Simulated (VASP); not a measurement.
Input of a VASP 6.6.1 run:

INCAR

```
SYSTEM = GaBi
PREC = Accurate
ENCUT = 520
EDIFF = 1E-7
ISMEAR = -1
SIGMA = 0.05
LREAL = .FALSE.
LASPH = .TRUE.
NELM = 60
ALGO = Fast
ISIF = 2
LWAVE = .FALSE.
LCHARG = .TRUE.
LDIPOL = .TRUE.
IDIPOL = 3
DIPOL = 0.5 0.5 0.500
GGA = RP
LELF = .TRUE.
LVHAR = .TRUE.
LVACPOTAV = .TRUE.
```

Contents of KPOINTS:

```
regular mesh
0
G
  5 5 1
  0 0 0
```

POSCAR

```
GaBi
1.0
    4.5009669468      0.0000000000      0.0000000000
   -2.2504834734      3.8979517175      0.0000000000
    0.0000000000      0.0000000000     23.2688042766
Bi Ga
3 3
Direct
    0.3333333333      0.6666666667      0.3223199573
    0.6666666667      0.3333333333      0.4802577730
    0.0000000000      0.0000000000      0.6381955888
    0.6666666667      0.3333333333      0.3618044112
    0.0000000000      0.0000000000      0.5197422270
    0.3333333333      0.6666666667      0.6776800427
```

Potentials or basis: VASP PAW PBE potentials, release 64 (Bi_d, Ga_d).

Launch:

```console
$ cat potpaw_PBE.64/Bi_d/POTCAR potpaw_PBE.64/Ga_d/POTCAR > POTCAR
$ mpirun -np 1 vasp_std > vasp.out
```

Q: What does it give for the work function of the upper face?

A: 3.49 eV.

Q: What does it give for the work function of the lower face?

A: 4.57 eV.

Q: Estimate the largest force.

A: 0.769 eV/Å.

Q: Predict the band gap on the k mesh.

A: None (metal or under the smearing width).

Forces in eV/Å, atoms in the order of the input:
```
Bi   0.000  0.000 -0.408
Bi   0.000  0.000  0.388
Bi   0.000  0.000  0.769
Ga   0.000  0.000 -0.168
Ga   0.000  0.000 -0.434
Ga   0.000  0.000 -0.146
```

Caveat: the PAW data sets were made with another functional, which shifts forces and pressure a little; spin-orbit coupling is left out, which moves the levels of the heavy elements.

The VASP run behind this took 7.7 min on one MPI rank of AMD EPYC 7R13 (Zen 3). The host was shared, so the time is rough.
